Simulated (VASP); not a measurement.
# GdBi (Fm-3m) in VASP: a series of runs

The runs below take GdBi through single point, with PBEsol+U.

Everything below comes from runs of VASP 6.6.1. Logs are shortened: lines on timing, memory, paths and dates and some standing lists are left out, and cuts for length are marked.

### 1 The cell of the first run

Symmetry: Fm-3m, No. 225, cubic system. Conventional cell: a = 6.644 Å, b = 6.644 Å, c = 6.644 Å, α = 90.00°, β = 90.00°, γ = 90.00°. Gd (site symmetry m-3m) has 6 Bi at 3.32 Å within 4.4 Å. Bi (site symmetry m-3m) has 6 Gd at 3.32 Å within 4.4 Å.

### 2 Single point, PBEsol+U, collinear spin, antiferromagnetic start

The input, INCAR:

```
SYSTEM = GdBi
PREC = Accurate
ENCUT = 520
EDIFF = 1E-6
ISMEAR = -1
SIGMA = 0.1
LREAL = .FALSE.
LASPH = .TRUE.
NELM = 150
ALGO = Normal
ISIF = 2
LWAVE = .FALSE.
LCHARG = .FALSE.
ISPIN = 2
MAGMOM = 7.87 -7.87 0 0
LORBIT = 11
LMAXMIX = 6
LDAU = .TRUE.
LDAUTYPE = 2
LDAUL = 3 -1
LDAUU = 6 0
LDAUJ = 0 0
LDAUPRINT = 1
GGA = PS
NBANDS = 45
KPAR = 4
```

The input, KPOINTS:

```
regular mesh
0
G
  12 12 6
  0 0 0
```

The input, POSCAR:

```
GdBi
1.0
    0.0000000000      3.3219146900      3.3219146900
    3.3219146900      0.0000000000      3.3219146900
    6.6438293900      6.6438293900      0.0000000000
Gd Bi
2 2
Direct
    0.0000000000      0.0000000000      0.0000000000
    0.0000000000      0.0000000000      0.5000000000
    0.5000000000      0.5000000000      0.2500000000
    0.5000000000      0.5000000000      0.7500000000
```

Potentials or basis: VASP PAW PBE potentials, release 64 (Gd, Bi_d).

On the command line:

```
$ cat potpaw_PBE.64/Gd/POTCAR potpaw_PBE.64/Bi_d/POTCAR > POTCAR
$ mpirun -np 4 vasp_std > vasp.out
```

OUTCAR:

```text
SYSTEM = GdBi
   PREC = Accurate
   ENCUT = 520
   EDIFF = 1E-6
   ISMEAR = -1
   LREAL = .FALSE.
   LASPH = .TRUE.
   NELM = 150
   ISIF = 2
   ISPIN = 2
   LORBIT = 11
   GGA = PS

 ion  position               nearest neighbor table
   1  0.000  0.000  0.000-   4 3.32   3 3.32   4 3.32   3 3.32   4 3.32   3 3.32
   2  0.000  0.000  0.500-   3 3.32   4 3.32   4 3.32   3 3.32   4 3.32   3 3.32
   3  0.500  0.500  0.250-   1 3.32   2 3.32   2 3.32   1 3.32   2 3.32   1 3.32
   4  0.500  0.500  0.750-   2 3.32   1 3.32   2 3.32   1 3.32   2 3.32   1 3.32

  LATTYP: Found a trigonal (rhomboedric) cell.
 ALAT       =     8.1369959718
 COS(alpha) =     0.8333333338

  Lattice vectors:

 A1 = (   6.6438293900,   3.3219147000,  -3.3219146900)
 A2 = (   3.3219147000,   3.3219147000,  -6.6438293800)
 A3 = (   3.3219147000,   6.6438293900,  -3.3219146900)

Analysis of symmetry for initial positions (statically):
=====================================================================
 Subroutine PRICEL returns following result:

  LATTYP: Found a face centered cubic cell.
 ALAT       =     6.6438293800
[... 12 lines left out ...]
 Subroutine GETGRP returns: Found 12 space group operations
 (whereof 12 operations were pure point group operations)
 out of a pool of 12 trial point group operations.

The static configuration has the point symmetry D_3d.

Analysis of symmetry for dynamics (positions and initial velocities):
=====================================================================
 Subroutine PRICEL returns following result:

  LATTYP: Found a face centered cubic cell.
 ALAT       =     6.6438293800
[... 12 lines left out ...]
 Subroutine GETGRP returns: Found 12 space group operations
 (whereof 12 operations were pure point group operations)
 out of a pool of 12 trial point group operations.

The dynamic configuration has the point symmetry D_3d.

Analysis of structural, dynamic, and magnetic symmetry:
=====================================================================
 Subroutine PRICEL returns following result:

  LATTYP: Found a face centered cubic cell.
 ALAT       =     6.6438293800
[... 12 lines left out ...]
 Subroutine GETGRP returns: Found 12 space group operations
 (whereof 12 operations were pure point group operations)
 out of a pool of 12 trial point group operations.

The overall configuration has the point symmetry D_3d.

 Subroutine INISYM returns: Found 12 space group operations
 (whereof 12 operations are pure point group operations),
 and found     2 'primitive' translations

----------------------------------------------------------------------------------------

                                     Primitive cell

  volume of cell :      73.3154

  direct lattice vectors                    reciprocal lattice vectors
     0.000000000  3.321914690  3.321914690    -0.150515605  0.150515605  0.150515605
     3.321914690  0.000000000  3.321914690     0.150515605 -0.150515605  0.150515605
[... 188 lines left out ...]
atom =   2  type =  1  l = 3

 onsite density matrix

spin component  1

  0.0031  0.0000  0.0012 -0.0000 -0.0000  0.0000 -0.0001
  0.0000  0.0002  0.0000  0.0000  0.0000  0.0000 -0.0000
  0.0012  0.0000  0.0025  0.0000 -0.0000  0.0001  0.0000
 -0.0000  0.0000  0.0000  0.0041  0.0000 -0.0000  0.0000
 -0.0000  0.0000 -0.0000  0.0000  0.0025 -0.0001 -0.0012
  0.0000  0.0000  0.0001 -0.0000 -0.0001  0.0016  0.0000
 -0.0001 -0.0000  0.0000  0.0000 -0.0012  0.0000  0.0031

spin component  2

  0.9910  0.0000  0.0001  0.0000  0.0000  0.0000  0.0000
  0.0000  0.9910  0.0000  0.0000  0.0000  0.0000 -0.0000
  0.0001  0.0000  0.9910 -0.0000  0.0000 -0.0000 -0.0000
  0.0000  0.0000 -0.0000  0.9911 -0.0000  0.0000 -0.0000
  0.0000  0.0000  0.0000 -0.0000  0.9910  0.0000 -0.0001
  0.0000  0.0000 -0.0000  0.0000  0.0000  0.9909  0.0000
  0.0000 -0.0000 -0.0000 -0.0000 -0.0001  0.0000  0.9910

 occupancies and eigenvectors

  o =  0.0002  v =  0.0017 -1.0000  0.0013  0.0022  0.0013  0.0000 -0.0017  0.0000  0.0000  0.0000  0.0000  0.0000  0.0000  0.0000      0.0000  0.0000  0.0000  0.0000  0.0000  0.0000  0.0000  0.0000  0.0000  0.0000  0.0000  0.0000  0.0000  0.0000
  o =  0.0015  v = -0.3536 -0.0000  0.4564 -0.0000 -0.4564 -0.5774 -0.3536  0.0000  0.0000  0.0000  0.0000  0.0000  0.0000  0.0000      0.0000  0.0000  0.0000  0.0000  0.0000  0.0000  0.0000  0.0000  0.0000  0.0000  0.0000  0.0000  0.0000  0.0000
  o =  0.0016  v = -0.2672 -0.0000  0.3099 -0.0000 -0.3090  0.8161 -0.2665  0.0000  0.0000  0.0000  0.0000  0.0000  0.0000  0.0000      0.0000  0.0000  0.0000  0.0000  0.0000  0.0000  0.0000  0.0000  0.0000  0.0000  0.0000  0.0000  0.0000  0.0000
  o =  0.0016  v = -0.4228 -0.0000  0.5661 -0.0248  0.5666 -0.0006  0.4232  0.0000  0.0000  0.0000  0.0000  0.0000  0.0000  0.0000      0.0000  0.0000  0.0000  0.0000  0.0000  0.0000  0.0000  0.0000  0.0000  0.0000  0.0000  0.0000  0.0000  0.0000
  o =  0.0040  v =  0.3357  0.0000  0.2329 -0.8161  0.2330 -0.0000 -0.3358  0.0000  0.0000  0.0000  0.0000  0.0000  0.0000  0.0000      0.0000  0.0000  0.0000  0.0000  0.0000  0.0000  0.0000  0.0000  0.0000  0.0000  0.0000  0.0000  0.0000  0.0000
  o =  0.0040  v = -0.5512 -0.0000 -0.4426  0.0001  0.4426 -0.0248 -0.5512  0.0000  0.0000  0.0000  0.0000  0.0000  0.0000  0.0000      0.0000  0.0000  0.0000  0.0000  0.0000  0.0000  0.0000  0.0000  0.0000  0.0000  0.0000  0.0000  0.0000  0.0000
  o =  0.0041  v =  0.4564  0.0037  0.3536  0.5773  0.3536 -0.0000 -0.4564  0.0000  0.0000  0.0000  0.0000  0.0000  0.0000  0.0000      0.0000  0.0000  0.0000  0.0000  0.0000  0.0000  0.0000  0.0000  0.0000  0.0000  0.0000  0.0000  0.0000  0.0000
  o =  0.9909  v =  0.0000  0.0000  0.0000  0.0000  0.0000  0.0000  0.0000 -0.1977 -0.0000  0.3611 -0.0000 -0.3611  0.8131 -0.1977      0.0000  0.0000  0.0000  0.0000  0.0000  0.0000  0.0000  0.0000  0.0000  0.0000  0.0000  0.0000  0.0000  0.0000
  o =  0.9909  v =  0.0000  0.0000  0.0000  0.0000  0.0000  0.0000  0.0000 -0.4608  0.0000  0.5338  0.0748  0.5338  0.0000  0.4608      0.0000  0.0000  0.0000  0.0000  0.0000  0.0000  0.0000  0.0000  0.0000  0.0000  0.0000  0.0000  0.0000  0.0000
  o =  0.9910  v =  0.0000  0.0000  0.0000  0.0000  0.0000  0.0000  0.0000 -0.0057  0.9999 -0.0044 -0.0072 -0.0044  0.0000  0.0057      0.0000  0.0000  0.0000  0.0000  0.0000  0.0000  0.0000  0.0000  0.0000  0.0000  0.0000  0.0000  0.0000  0.0000
  o =  0.9910  v =  0.0000  0.0000  0.0000  0.0000  0.0000  0.0000  0.0000  0.3535 -0.0000 -0.4564 -0.0000  0.4564  0.5774  0.3535      0.0000  0.0000  0.0000  0.0000  0.0000  0.0000  0.0000  0.0000  0.0000  0.0000  0.0000  0.0000  0.0000  0.0000
  o =  0.9911  v =  0.0000  0.0000  0.0000  0.0000  0.0000  0.0000  0.0000 -0.4563 -0.0125 -0.3534 -0.5776 -0.3534 -0.0000  0.4563      0.0000  0.0000  0.0000  0.0000  0.0000  0.0000  0.0000  0.0000  0.0000  0.0000  0.0000  0.0000  0.0000  0.0000
  o =  0.9911  v =  0.0000  0.0000  0.0000  0.0000  0.0000  0.0000  0.0000  0.2819  0.0000  0.3003 -0.8128  0.3003  0.0000 -0.2819      0.0000  0.0000  0.0000  0.0000  0.0000  0.0000  0.0000  0.0000  0.0000  0.0000  0.0000  0.0000  0.0000  0.0000
  o =  0.9911  v =  0.0000  0.0000  0.0000  0.0000  0.0000  0.0000  0.0000 -0.5796 -0.0000 -0.4016  0.0000  0.4016  0.0748 -0.5796      0.0000  0.0000  0.0000  0.0000  0.0000  0.0000  0.0000  0.0000  0.0000  0.0000  0.0000  0.0000  0.0000  0.0000

 number of electron      66.0000012 magnetization       0.0000000

 Free energy of the ion-electron system (eV)
  ---------------------------------------------------
  ext. energy  EPLUGINS =         0.00000000
  ---------------------------------------------------
  free energy    TOTEN  =       -35.27358304 eV

  energy without entropy =      -35.25217811  energy(sigma->0) =      -35.26288058

 E-fermi :   4.0151     XC(G=0):  -9.5441

 val. band max:        3.9722779370   @ k =   0.3333   0.3333   0.0000
 cond. band min:       4.0496763677   @ k =   0.5000   0.0000   0.1667
 fundamental gap:      0.0773984307
 Fermi energy:         4.0151393244

 spin component 1

 k-point     1 :       0.0000    0.0000    0.0000
  band No.  band energies     occupation
      1     -42.2707      1.00000
      2     -39.0749      1.00000
      3     -19.5481      1.00000
      4     -19.5378      1.00000
      5     -19.5378      1.00000
      6     -17.8680      1.00000
[... 2297 lines left out ...]
     44       6.4828      0.00000
     45       6.5053      0.00000

 [... further k-points ...]

------------------------ aborting loop because EDIFF is reached ----------------------------------------

  FORCE on cell =-STRESS in cart. coord.  units (eV):
  Direction    XX          YY          ZZ          XY          YZ          ZX
  --------------------------------------------------------------------------------------
  -------------------------------------------------------------------------------------
  Total       -6.0535455     -6.0535455     -6.0535455      0.0216397     -0.0216397     -0.0216397
  in kB      -66.1446883    -66.1446883    -66.1446882      0.2364484     -0.2364484     -0.2364484
  external PRESSURE =     -66.1446882 kB  Pullay stress =       0.0000000 kB

 VOLUME and BASIS-vectors are now :
 -----------------------------------------------------------------------------
  energy-cutoff  :      520.00
  volume of cell :      146.63
      direct lattice vectors                 reciprocal lattice vectors
     0.000000000  3.321914690  3.321914690    -0.150515605  0.150515605  0.150515605
     3.321914690  0.000000000  3.321914690     0.150515605 -0.150515605  0.150515605
     6.643829390  6.643829390  0.000000000     0.075257802  0.075257802 -0.075257802

 POSITION                                       TOTAL-FORCE (eV/Angst)
 -----------------------------------------------------------------------------------
      0.00000      0.00000      0.00000        -0.000000     -0.000000      0.000000
      3.32191      3.32191      0.00000        -0.000000     -0.000000      0.000000
      3.32191      3.32191      3.32191         0.000000      0.000000     -0.000000
      6.64383      6.64383      3.32191         0.000000     -0.000000     -0.000000
 -----------------------------------------------------------------------------------
    total drift:                                0.000000      0.000000      0.000000

  FREE ENERGIE OF THE ION-ELECTRON SYSTEM (eV)
  ---------------------------------------------------
  free  energy   TOTEN  =       -35.2735830383 eV

  energy  without entropy=      -35.2521781133  energy(sigma->0) =      -35.26288058

 total charge

# of ion       s       p       d       f       tot
--------------------------------------------------
    1        2.026   5.579   0.489   6.949  15.043
    2        2.026   5.579   0.489   6.949  15.043
    3        1.430   1.654   9.879   0.000  12.963
    4        1.430   1.654   9.879   0.000  12.963
--------------------------------------------------
tot          6.912  14.467  20.737  13.898  56.013

 magnetization (x)

# of ion       s       p       d       f       tot
--------------------------------------------------
    1       -0.000  -0.076   0.106   6.915   6.945
    2        0.000   0.076  -0.106  -6.915  -6.945
    3        0.000   0.000   0.000   0.000   0.000
    4        0.000   0.000   0.000   0.000   0.000
--------------------------------------------------
tot          0.000   0.000   0.000  -0.000  -0.000
```

Wall time 15 min (4 MPI ranks of Intel Xeon 6975P-C (Granite Rapids), shared host); peak memory 1.1 GiB.

What came out:

| Item | Value |
| --- | --- |
| Free energy | -35.2736 eV |
| Pressure | -6.6 GPa |
| Band gap on the k mesh | zero (filled and empty bands overlap) |
| Net moment | 0.00 μB per cell |
| Site moments | Gd +6.95, -6.95; Bi +0.00 μB |
| Valence electrons inside the program's atomic spheres | Gd 15.04; Bi 12.96 |

Eigenvalues of the final occupation matrices:
```csv
site,spin,trace,eigenvalues
site 1 f,1,6.94,0.99 0.99 0.99 0.99 0.99 0.99 0.99
site 1 f,2,0.02,0.00 0.00 0.00 0.00 0.00 0.00 0.00
site 2 f,1,0.02,0.00 0.00 0.00 0.00 0.00 0.00 0.00
site 2 f,2,6.94,0.99 0.99 0.99 0.99 0.99 0.99 0.99
```

Caveat: the PAW data sets were made with another functional, which shifts forces and pressure a little; spin-orbit coupling is left out, which moves the levels of the heavy elements. The state reached can hang on the start; a lower one may exist.

(Part 1 of 2 ends here.)
